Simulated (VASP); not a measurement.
# Zn2SeS (Cm) in VASP: single point with PBEsol

Aim: the single point of Zn2SeS with PBEsol.

Everything below comes from runs of VASP 6.6.1. Logs are shortened: lines on timing, memory, paths and dates and some standing lists are left out, and cuts for length are marked.

## 1. The cell of the first run

It takes space group Cm (No. 8, monoclinic). Conventional cell: a = 6.727 Å, b = 3.884 Å, c = 19.126 Å, α = 90.00°, β = 95.04°, γ = 90.00°. Zn (site symmetry m) has 1 S at 2.32 Å and 3 Se at 2.41 Å within 3.1 Å. Within 3.1 Å of Zn (site symmetry m) lie 1 S at 2.32 Å and 3 Se at 2.41 Å. Within 3.1 Å of Zn (site symmetry m) lie 1 S at 2.32 Å and 3 Se at 2.41 Å. Zn (site symmetry m) has 3 S at 2.35 Å and 1 Se at 2.44 Å within 3.1 Å. Zn (site symmetry m) has 3 S at 2.35 Å and 1 Se at 2.44 Å within 3.1 Å. Within 3.1 Å of Zn (site symmetry m) lie 3 S at 2.35 Å and 1 Se at 2.96 Å. Se (site symmetry m) has 4 Zn at 2.41 to 2.44 Å within 3.2 Å. Within 3.2 Å of Se (site symmetry m) lie 4 Zn at 2.41 to 2.44 Å.

## 2. Single point, PBEsol (the part above a cut slid along it)

INCAR reads:

```
SYSTEM = Zn2SeS
PREC     = Accurate       ! precision mode
ENCUT    = 500            ! plane-wave cutoff, eV
EDIFF    = 1E-6           ! SCF threshold, eV
ISMEAR   = 0              ! smearing method
SIGMA    = 0.05           ! smearing width, eV
LREAL    = .FALSE.        ! projectors in reciprocal space
LASPH    = .TRUE.         ! aspherical terms in the spheres
NELM     = 120            ! most SCF steps
ALGO     = Normal         ! electronic algorithm
ISIF     = 2              ! what is computed and relaxed
LWAVE    = .FALSE.        ! write WAVECAR
LCHARG   = .FALSE.        ! write CHGCAR
GGA      = PS             ! functional
NBANDS   = 66             ! bands
GGA_COMPAT= .FALSE.
```

KPOINTS reads:

```
Automatic mesh
0
G
  8 8 2
  0 0 0
```

POSCAR reads:

```
Zn2SeS
1.0
   -1.9419996877     -3.3636421273      0.0000000000
    1.9419996877     -3.3636421273      0.0000000000
    0.0000000000     -5.0454631910     19.0517900596
Zn Se S
6 3 3
Direct
   -0.5827216568     -0.5827216568      0.7769622091
    0.2506116765      0.2506116765      0.1102955424
    0.3339450099      0.3339450099      0.4436288757
    0.7980071901      0.7980071901      0.2693237466
   -0.1186594766     -0.1186594766      0.6026570799
   -0.0353261433     -0.0353261433      0.9359904132
    0.7019495210      0.7019495210      0.3974006387
   -0.2147171457     -0.2147171457      0.7307339721
    0.6186161876      0.6186161876      0.0640673054
    0.3261156958      0.3261156958      0.8985124056
    0.1594490291      0.1594490291      0.2318457390
    0.2427823624      0.2427823624      0.5651790723
```

Potentials or basis: VASP PAW PBE potentials, release 64 (Zn, Se, S).

On the command line:

```console
$ cat potpaw_PBE.64/Zn/POTCAR potpaw_PBE.64/Se/POTCAR potpaw_PBE.64/S/POTCAR > POTCAR
$ mpirun -np 1 vasp_std > vasp.out
```

OUTCAR:

```text
SYSTEM = Zn2SeS
   PREC = Accurate
   ENCUT = 500
   EDIFF = 1E-6
   ISMEAR = 0
   LREAL = .FALSE.
   LASPH = .TRUE.
   NELM = 120
   ISIF = 2
   GGA = PS

 ion  position               nearest neighbor table
   1  0.417  0.417  0.777-  10 2.32   8 2.41   8 2.41   8 2.41
   2  0.251  0.251  0.110-  11 2.32   9 2.41   9 2.41   9 2.41
   3  0.334  0.334  0.444-  12 2.32   7 2.41   7 2.41   7 2.41
   4  0.798  0.798  0.269-  11 2.35  11 2.35  11 2.35   7 2.44
   5  0.881  0.881  0.603-  12 2.35  12 2.35  12 2.35   8 2.44
   6  0.965  0.965  0.936-  10 2.35  10 2.35  10 2.35
   7  0.702  0.702  0.397-   3 2.41   3 2.41   3 2.41   4 2.44
   8  0.785  0.785  0.731-   1 2.41   1 2.41   1 2.41   5 2.44
   9  0.619  0.619  0.064-   2 2.41   2 2.41   2 2.41
  10  0.326  0.326  0.899-   1 2.32   6 2.35   6 2.35   6 2.35
  11  0.159  0.159  0.232-   2 2.32   4 2.35   4 2.35   4 2.35
  12  0.243  0.243  0.565-   3 2.32   5 2.35   5 2.35   5 2.35

  LATTYP: Found a base centered monoclinic cell.
 ALAT       =     6.7272842546
 B/A-ratio  =     0.5773502692
 C/A-ratio  =     2.8430311145
 COS(beta)  =    -0.0879343173

  Lattice vectors:

 A1 = (  -1.9419996877,  -3.3636421273,   0.0000000000)
 A2 = (   1.9419996877,  -3.3636421273,   0.0000000000)
 A3 = (   0.0000000000,   1.6818210636,  19.0517900596)

Analysis of symmetry for initial positions (statically):
=====================================================================
 Subroutine PRICEL returns:
 Original cell was already a primitive cell.

 Routine SETGRP: Setting up the symmetry group for a
 base centered monoclinic supercell.

 Subroutine GETGRP returns: Found  2 space group operations
 (whereof  2 operations were pure point group operations)
 out of a pool of  4 trial point group operations.

The static configuration has the point symmetry C_1h.

Analysis of symmetry for dynamics (positions and initial velocities):
=====================================================================
 Subroutine PRICEL returns:
 Original cell was already a primitive cell.

 Routine SETGRP: Setting up the symmetry group for a
 base centered monoclinic supercell.

 Subroutine GETGRP returns: Found  2 space group operations
 (whereof  2 operations were pure point group operations)
 out of a pool of  4 trial point group operations.

The dynamic configuration has the point symmetry C_1h.

 Subroutine INISYM returns: Found  2 space group operations
[... 128 lines left out ...]
   NELECT =     108.0000    total number of electrons
   NUPDOWN=      -1.0000    fix difference up-down
   EMIN   =  10.00;   EMAX   =-10.00  energy-range for DOS
   EFERMI =   0.00;   METHOD = LEGACY
   ISMEAR =     0;   SIGMA  =   0.05  broadening in eV -4-tet -1-fermi 0-gaus
   EFERMI_NEDOS =   21; number of points for ismear=-14 and -15
   IALGO  =     38    algorithm
   IMIX   =      4    mixing-type and parameters
     AMIX     =   0.40;   BMIX     =  1.00
     AMIX_MAG =   1.60;   BMIX_MAG =  1.00
  volume/ion in A,a.u.               =      20.74       139.97
  Fermi-wavevector in a.u.,A,eV,Ry     =   1.239390  2.342107 20.899726  1.536087
  Thomas-Fermi vector in A             =   2.373875
   LORBIT       =      0    0 simple, 1 ext, 2 COOP (PROOUT), +10 PAW based schemes
   GGA     = PS    functional components
   LHFCALC =     F    Hartree Fock is set to
   AEXX    =    0.0000 exact exchange contribution
   IVDW    =     0    specifies the selected vdW correction
   LEPSILON=     F    determine dielectric tensor
   LRPA    =     F    only Hartree local field effects (RPA)
 non-spin polarized calculation
 Gauss-broadening in eV      SIGMA  =   0.05
  energy-cutoff  :      500.00
  volume of cell :      248.90
 maximum number of plane-waves:      6355
   NGX = 15   NGY = 15   NGZ = 71

 number of electron     107.9999991 magnetization

 Free energy of the ion-electron system (eV)
  ---------------------------------------------------
  ext. energy  EPLUGINS =         0.00000000
  ---------------------------------------------------
  free energy    TOTEN  =       -42.38388065 eV

  energy without entropy =      -42.38388065  energy(sigma->0) =      -42.38388065

 E-fermi :   2.6457     XC(G=0):  -9.8159

 val. band max:        2.3699378970   @ k =   0.0000   0.0000   0.0000
 cond. band min:       3.3289673448   @ k =   0.0000   0.0000   0.0000
 fundamental gap:      0.9590294478
 Fermi energy:         2.6456901537

 k-point     1 :       0.0000    0.0000    0.0000
  band No.  band energies     occupation
      1     -11.6020      2.00000
      2     -11.3073      2.00000
      3     -11.1000      2.00000
      4     -10.8388      2.00000
      5     -10.6271      2.00000
      6     -10.2750      2.00000
[... 1645 lines left out ...]
     65       8.1601      0.00000
     66       8.3675      0.00000

 [... further k-points ...]

------------------------ aborting loop because EDIFF is reached ----------------------------------------

  FORCE on cell =-STRESS in cart. coord.  units (eV):
  Direction    XX          YY          ZZ          XY          YZ          ZX
  --------------------------------------------------------------------------------------
  -------------------------------------------------------------------------------------
  Total        0.0517303     -1.4120624      0.1053702      0.0000000     -0.8215063      0.0000000
  in kB        0.3329897     -9.0894947      0.6782715      0.0000000     -5.2880644      0.0000000
  external PRESSURE =      -2.6927445 kB  Pullay stress =       0.0000000 kB

 VOLUME and BASIS-vectors are now :
 -----------------------------------------------------------------------------
  energy-cutoff  :      500.00
  volume of cell :      248.90
      direct lattice vectors                 reciprocal lattice vectors
    -1.941999688 -3.363642127  0.000000000    -0.257466571 -0.148648394 -0.039366380
     1.941999688 -3.363642127  0.000000000     0.257466571 -0.148648394 -0.039366380
     0.000000000 -5.045463191 19.051790060     0.000000000  0.000000000  0.052488506

 POSITION                                       TOTAL-FORCE (eV/Angst)
 -----------------------------------------------------------------------------------
      0.00000     -6.72728     14.80252         0.000000     -0.006505     -0.079709
      0.00000     -2.24243      2.10133         0.000000      0.167910      0.167673
      0.00000     -4.48486      8.45192         0.000000      0.001636     -0.093112
      0.00000     -6.72728      5.13110         0.000000      0.011548     -0.123632
      0.00000     -8.96971     11.48170         0.000000      0.000698     -0.119295
      0.00000    -11.21214     17.83229         0.000000      0.302069      0.254434
      0.00000     -6.72728      7.57119         0.000000     -0.004928      0.093667
      0.00000     -8.96971     13.92179         0.000000      0.007656      0.083677
      0.00000     -4.48486      1.22060         0.000000     -0.446221     -0.689957
      0.00000     -6.72728     17.11827         0.000000      0.015961      0.231042
      0.00000     -2.24243      4.41708         0.000000     -0.049718      0.156980
      0.00000     -4.48486     10.76767         0.000000     -0.000106      0.118233
 -----------------------------------------------------------------------------------
    total drift:                                0.000000      0.000776      0.005215

  FREE ENERGIE OF THE ION-ELECTRON SYSTEM (eV)
  ---------------------------------------------------
  free  energy   TOTEN  =       -42.3838806498 eV

  energy  without entropy=      -42.3838806498  energy(sigma->0) =      -42.38388065
```

OSZICAR:

```text
N       E                     dE             d eps       ncg     rms          rms(c)
DAV:   1     0.913304090125E+03    0.91330E+03   -0.47256E+04  5544   0.189E+03
DAV:   2     0.967135766486E+02   -0.81659E+03   -0.78549E+03  5552   0.452E+02
DAV:   3    -0.366781521834E+02   -0.13339E+03   -0.12975E+03  6166   0.164E+02
DAV:   4    -0.445471435540E+02   -0.78690E+01   -0.78213E+01  6424   0.397E+01
DAV:   5    -0.446828818303E+02   -0.13574E+00   -0.13557E+00  6552   0.523E+00    0.146E+01
DAV:   6    -0.423744047482E+02    0.23085E+01   -0.54975E+00  7720   0.450E+01    0.111E+01
DAV:   7    -0.424552285593E+02   -0.80824E-01   -0.58529E+00  6464   0.908E+00    0.397E+00
DAV:   8    -0.423905467730E+02    0.64682E-01   -0.48504E-01  7120   0.821E+00    0.122E+00
DAV:   9    -0.423836531890E+02    0.68936E-02   -0.13459E-01  7216   0.492E+00    0.454E-01
DAV:  10    -0.423835548488E+02    0.98340E-04   -0.20614E-02  6592   0.202E+00    0.285E-01
DAV:  11    -0.423836935719E+02   -0.13872E-03   -0.37092E-03  7552   0.456E-01    0.179E-01
DAV:  12    -0.423838626667E+02   -0.16909E-03   -0.68885E-04  6912   0.277E-01    0.426E-02
DAV:  13    -0.423838742846E+02   -0.11618E-04   -0.21802E-04  6688   0.247E-01    0.219E-02
DAV:  14    -0.423838780130E+02   -0.37284E-05   -0.28113E-05  6552   0.535E-02    0.130E-02
DAV:  15    -0.423838805732E+02   -0.25602E-05   -0.11558E-05  6768   0.234E-02    0.463E-03
DAV:  16    -0.423838806498E+02   -0.76576E-07   -0.14196E-06  3936   0.134E-02
   1 F= -.42383881E+02 E0= -.42383881E+02  d E =-.224128E-16
```

Wall time 30 min (1 thread of Intel Xeon 8259CL, shared host); peak memory 0.64 GiB.

Results:

| Quantity | Value |
| --- | --- |
| Free energy | -42.3839 eV |
| Pressure | -0.3 GPa |
| Largest force | 0.822 eV/Å |
| Band gap on the k mesh | 0.96 eV |

Forces on the atoms (eV/Å):
```
Zn   0.000 -0.007 -0.080
Zn   0.000  0.168  0.168
Zn   0.000  0.002 -0.093
Zn   0.000  0.012 -0.124
Zn   0.000  0.001 -0.119
Zn   0.000  0.302  0.254
Se   0.000 -0.005  0.094
Se   0.000  0.008  0.084
Se   0.000 -0.446 -0.690
S    0.000  0.016  0.231
S    0.000 -0.050  0.157
S    0.000  0.000  0.118
```

Levels at points of the mesh, in eV from the valence-band top:
| k point | band 51 | band 52 | band 53 | band 54 | band 55 | band 56 | band 57 | band 58 |
| --- | --- | --- | --- | --- | --- | --- | --- | --- |
| (0.00, 0.00, 0.00) | -0.28 | -0.28 | -0.07 | 0.00 | 0.96 | 1.96 | 2.31 | 2.45 |
| (0.50, 0.00, 0.00) | -1.73 | -1.47 | -1.26 | -1.13 | 1.64 | 2.59 | 2.82 | 2.95 |
| (0.50, 0.50, 0.00) | -1.74 | -1.43 | -1.10 | -1.02 | 1.45 | 2.55 | 2.81 | 3.01 |
| (0.00, 0.00, 0.50) | -0.29 | -0.28 | -0.07 | 0.00 | 1.33 | 1.73 | 2.31 | 2.42 |
| (0.50, 0.00, 0.50) | -1.77 | -1.41 | -1.21 | -1.11 | 1.56 | 2.57 | 2.79 | 3.14 |
| (0.50, 0.50, 0.50) | -1.69 | -1.38 | -1.12 | -1.08 | 1.43 | 2.61 | 2.78 | 3.12 |

Caveat: the cell differs from its parent crystal (the part above a cut slid along it); the PAW data sets were made with another functional, which shifts forces and pressure a little. A k mesh can miss the band edges.
